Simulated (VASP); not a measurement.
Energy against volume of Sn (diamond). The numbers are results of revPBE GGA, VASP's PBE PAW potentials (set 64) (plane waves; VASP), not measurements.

```json
[
 {"V (Å³/atom)": "35.455", "E (eV/atom)": "-3.54916"},
 {"V (Å³/atom)": "36.587", "E (eV/atom)": "-3.56148"},
 {"V (Å³/atom)": "37.718", "E (eV/atom)": "-3.56556"},
 {"V (Å³/atom)": "38.850", "E (eV/atom)": "-3.56272"},
 {"V (Å³/atom)": "39.981", "E (eV/atom)": "-3.55398"}
]
```

Q: Fit a third-order Birch-Murnaghan equation of state.

A: 
```json
{
  "volume_per_atom": "37.79 Å³/atom",
  "bulk_modulus": "32.5 GPa",
  "pressure_derivative_of_the_bulk_modulus": "4.59",
  "lattice_constant_a": "6.712 Å"
}
```

Measured: bulk modulus 42.8 GPa at 0 K (computed value off by -24.2 %), as given by Daniel Mejia-Rodriguez et al., Physical Review B (2018), arXiv:1807.09216 [0 K value with the zero-point phonon effect removed]; a 6.477 Å at 0 K (computed value off by +3.6 %), as given by Daniel Mejia-Rodriguez et al., Physical Review B (2018), arXiv:1807.09216 [static lattice: zero-point anharmonic expansion removed].

The compound is Sn in the diamond structure, grey tin, stable below 13 °C. It was relaxed first, which changed the volume by +11 %.
